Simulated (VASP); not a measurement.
# Rb3Cd (Fm-3m) in VASP: single point with PBEsol

Aim: the single point of Rb3Cd with PBEsol.

All numbers are computed with VASP 6.6.1; they aren't measurements. Logs are shortened: lines on timing, memory, paths and dates and some standing lists are left out, and cuts for length are marked.

## (1) The cell of the first run

The structure is cubic, space group Fm-3m (No. 225). The conventional cell has a = 10.002 Å, b = 10.002 Å, c = 10.002 Å, α = 90.00°, β = 90.00°, γ = 90.00°. Within 5.7 Å of Rb (site symmetry -43m) lie 10 Rb at 4.33 to 5.00 Å and 4 Cd at 4.33 Å. Within 5.7 Å of Rb (site symmetry m-3m) lie 8 Rb at 4.33 Å and 6 Cd at 5.00 Å. Within 5.7 Å of Cd (site symmetry m-3m) lie 14 Rb at 4.33 to 5.00 Å.

## (2) Single point, PBEsol

File INCAR:

```
PREC = Accurate ; ENCUT = 520
EDIFF = 1E-7 ; ISMEAR = -1
SIGMA = 0.1 ; LREAL = False
LASPH = True ; NELM = 100
ALGO = Normal ; ISIF = 2
LWAVE = False ; LCHARG = False
GGA = PS ; NBANDS = 28
```

File KPOINTS:

```
regular mesh
0
Gamma
  5 5 5
```

File POSCAR:

```
Rb3Cd
1.0
    0.0000000000      5.0010100000      5.0010100000
    5.0010100000      0.0000000000      5.0010100000
    5.0010100000      5.0010100000      0.0000000000
Rb Cd
3 1
Direct
    0.2500000000      0.2500000000      0.2500000000
    0.7500000000      0.7500000000      0.7500000000
    0.5000000000      0.5000000000      0.5000000000
    0.0000000000      0.0000000000      0.0000000000
```

Potentials or basis: VASP PAW PBE potentials, release 64 (Rb_sv, Cd).

Started as:

```bash
$ cat potpaw_PBE.64/Rb_sv/POTCAR potpaw_PBE.64/Cd/POTCAR > POTCAR
$ mpirun -np 1 vasp_std > vasp.out
```

OUTCAR:

```text
PREC = Accurate
   ENCUT = 520
   EDIFF = 1E-7
   ISMEAR = -1
   LREAL = False
   LASPH = True
   NELM = 100
   ISIF = 2
   GGA = PS

 ion  position               nearest neighbor table
   1  0.250  0.250  0.250-   4 4.33   4 4.33   4 4.33   3 4.33   4 4.33   3 4.33   3 4.33   3 4.33
                             2 5.00   2 5.00   2 5.00   2 5.00   2 5.00   2 5.00
   2  0.750  0.750  0.750-   3 4.33   3 4.33   3 4.33   3 4.33   4 4.33   4 4.33   4 4.33   4 4.33
                             1 5.00   1 5.00   1 5.00   1 5.00   1 5.00   1 5.00
   3  0.500  0.500  0.500-   1 4.33   1 4.33   1 4.33   1 4.33   2 4.33   2 4.33   2 4.33   2 4.33

   4  0.000  0.000  0.000-   2 4.33   2 4.33   2 4.33   1 4.33   2 4.33   1 4.33   1 4.33   1 4.33

  LATTYP: Found a face centered cubic cell.
 ALAT       =    10.0020200000

  Lattice vectors:

 A1 = (   0.0000000000,   5.0010100000,   5.0010100000)
 A2 = (   5.0010100000,   0.0000000000,   5.0010100000)
 A3 = (   5.0010100000,   5.0010100000,   0.0000000000)

Analysis of symmetry for initial positions (statically):
=====================================================================
 Subroutine PRICEL returns:
 Original cell was already a primitive cell.

 Routine SETGRP: Setting up the symmetry group for a
 face centered cubic supercell.

 Subroutine GETGRP returns: Found 48 space group operations
 (whereof 48 operations were pure point group operations)
 out of a pool of 48 trial point group operations.

The static configuration has the point symmetry O_h .

Analysis of symmetry for dynamics (positions and initial velocities):
=====================================================================
 Subroutine PRICEL returns:
 Original cell was already a primitive cell.

 Routine SETGRP: Setting up the symmetry group for a
 face centered cubic supercell.

 Subroutine GETGRP returns: Found 48 space group operations
 (whereof 48 operations were pure point group operations)
 out of a pool of 48 trial point group operations.

The dynamic configuration has the point symmetry O_h .

 Subroutine INISYM returns: Found 48 space group operations
 (whereof 48 operations are pure point group operations),
 and found     1 'primitive' translations

----------------------------------------------------------------------------------------

                                     Primitive cell
[... 77 lines left out ...]
   LASPH  =      T    aspherical Exc in radial PAW
   ENCUT  =  520.0 eV  38.22 Ry    6.18 a.u.  13.15 13.15 13.15*2*pi/ulx,y,z
   NELM   =    100;   NELMIN=  2; NELMDL= -5     # of ELM steps
   EDIFF  = 0.1E-06   stopping-criterion for ELM
   LREAL  =      F    real-space projection
   EDIFFG = 0.1E-05   stopping-criterion for IOM
   NSW    =      0    number of steps for IOM
   IBRION =     -1    ionic relax: 0-MD 1-quasi-New 2-CG
   NFREE  =      0    steps in history (QN), initial steepest desc. (CG)
   ISIF   =      2    stress and relaxation
   ISYM   =      2    0-nonsym 1-usesym 2-fastsym
   POTIM  = 0.5000    time-step for ionic-motion
   TEBEG  =    0.0;   TEEND  =   0.0 temperature during run
   PSTRESS=    0.0 pullay stress
   NELECT =      39.0000    total number of electrons
   NUPDOWN=      -1.0000    fix difference up-down
   EMIN   =  10.00;   EMAX   =-10.00  energy-range for DOS
   EFERMI =   0.00;   METHOD = LEGACY
   ISMEAR =    -1;   SIGMA  =   0.10  broadening in eV -4-tet -1-fermi 0-gaus
   EFERMI_NEDOS =   21; number of points for ismear=-14 and -15
   IALGO  =     38    algorithm
   IMIX   =      4    mixing-type and parameters
     AMIX     =   0.40;   BMIX     =  1.00
     AMIX_MAG =   1.60;   BMIX_MAG =  1.00
  volume/ion in A,a.u.               =      62.54       422.03
  Fermi-wavevector in a.u.,A,eV,Ry     =   0.881107  1.665051 10.562877  0.776350
  Thomas-Fermi vector in A             =   2.001558
   LORBIT       =      0    0 simple, 1 ext, 2 COOP (PROOUT), +10 PAW based schemes
   GGA     = PS    functional components
   LHFCALC =     F    Hartree Fock is set to
   AEXX    =    0.0000 exact exchange contribution
   IVDW    =     0    specifies the selected vdW correction
   LEPSILON=     F    determine dielectric tensor
   LRPA    =     F    only Hartree local field effects (RPA)
 non-spin polarized calculation
  energy-cutoff  :      520.00
  volume of cell :      250.15
 maximum number of plane-waves:      6747
 NGX is ok and might be reduce to    54
   NGX = 27   NGY = 27   NGZ = 27

 number of electron      39.0000003 magnetization

 Free energy of the ion-electron system (eV)
  ---------------------------------------------------
  ext. energy  EPLUGINS =         0.00000000
  ---------------------------------------------------
  free energy    TOTEN  =        -3.90035143 eV

  energy without entropy =       -3.81123694  energy(sigma->0) =       -3.85579418

 E-fermi :   0.4395     XC(G=0):  -6.5258

 val. band max:        0.3283153968   @ k =  -0.4000   0.2000   0.0000
 cond. band min:       0.5417680124   @ k =  -0.4000   0.4000   0.2000
 fundamental gap:      0.2134526156
 Fermi energy:         0.4395063886

 k-point     1 :       0.0000    0.0000    0.0000
  band No.  band energies     occupation
      1     -28.5383      2.00000
      2     -28.1940      2.00000
      3     -28.1901      2.00000
      4     -12.6579      2.00000
      5     -12.6579      2.00000
      6     -12.6579      2.00000
[... 299 lines left out ...]
     27       3.3328      0.00000
     28       3.6763      0.00000

------------------------ aborting loop because EDIFF is reached ----------------------------------------

  FORCE on cell =-STRESS in cart. coord.  units (eV):
  Direction    XX          YY          ZZ          XY          YZ          ZX
  --------------------------------------------------------------------------------------
  -------------------------------------------------------------------------------------
  Total       -0.5678267     -0.5678267     -0.5678267     -0.0000000     -0.0000000      0.0000000
  in kB       -3.6368322     -3.6368322     -3.6368322     -0.0000000     -0.0000000      0.0000000
  external PRESSURE =      -3.6368322 kB  Pullay stress =       0.0000000 kB

 VOLUME and BASIS-vectors are now :
 -----------------------------------------------------------------------------
  energy-cutoff  :      520.00
  volume of cell :      250.15
      direct lattice vectors                 reciprocal lattice vectors
     0.000000000  5.001010000  5.001010000    -0.099979804  0.099979804  0.099979804
     5.001010000  0.000000000  5.001010000     0.099979804 -0.099979804  0.099979804
     5.001010000  5.001010000  0.000000000     0.099979804  0.099979804 -0.099979804

 POSITION                                       TOTAL-FORCE (eV/Angst)
 -----------------------------------------------------------------------------------
      2.50050      2.50050      2.50050        -0.000000      0.000000      0.000000
      7.50151      7.50151      7.50151         0.000000     -0.000000     -0.000000
      5.00101      5.00101      5.00101        -0.000000      0.000000      0.000000
      0.00000      0.00000      0.00000        -0.000000      0.000000      0.000000
 -----------------------------------------------------------------------------------
    total drift:                                0.000000      0.000000     -0.000000

  FREE ENERGIE OF THE ION-ELECTRON SYSTEM (eV)
  ---------------------------------------------------
  free  energy   TOTEN  =        -3.9003514287 eV

  energy  without entropy=       -3.8112369400  energy(sigma->0) =       -3.85579418
```

stdout:

```text
POSCAR found type information on POSCAR RbCd
 POSCAR found :  2 types and       4 ions
 scaLAPACK will be used
 -----------------------------------------------------------------------------
|                                                                             |
|                                                                             |
|     You enforced a specific xc type in the INCAR file but a different       |
|     I HOPE YOU KNOW WHAT YOU ARE DOING!                                     |
|                                                                             |
 -----------------------------------------------------------------------------

 LDA part: xc-table for (Slater+PW92), standard interpolation
 POSCAR, INCAR and KPOINTS ok, starting setup
 FFT: planning ... GRIDC
 FFT: planning ... GRID_SOFT
 FFT: planning ... GRID
 WAVECAR not read
 entering main loop
```

Run time: 3.2 min. Hardware: 1 thread of Intel Xeon 8259CL, shared host; peak memory 0.4 GiB.

Results:

```
Free energy            : -3.9004 eV
Pressure               : -0.4 GPa
Band gap on the k mesh : zero (an odd number of electrons rules out a gap without spin polarisation)
```

Levels at points of the mesh, in eV from the Fermi level:
```csv
k point,band 17,band 18,band 19,band 20,band 21,band 22
"(0.00, 0.00, 0.00)",-8.59,-3.67,0.17,0.67,0.67,0.67
```

Caveat: the PAW data sets were made with another functional, which shifts forces and pressure a little.
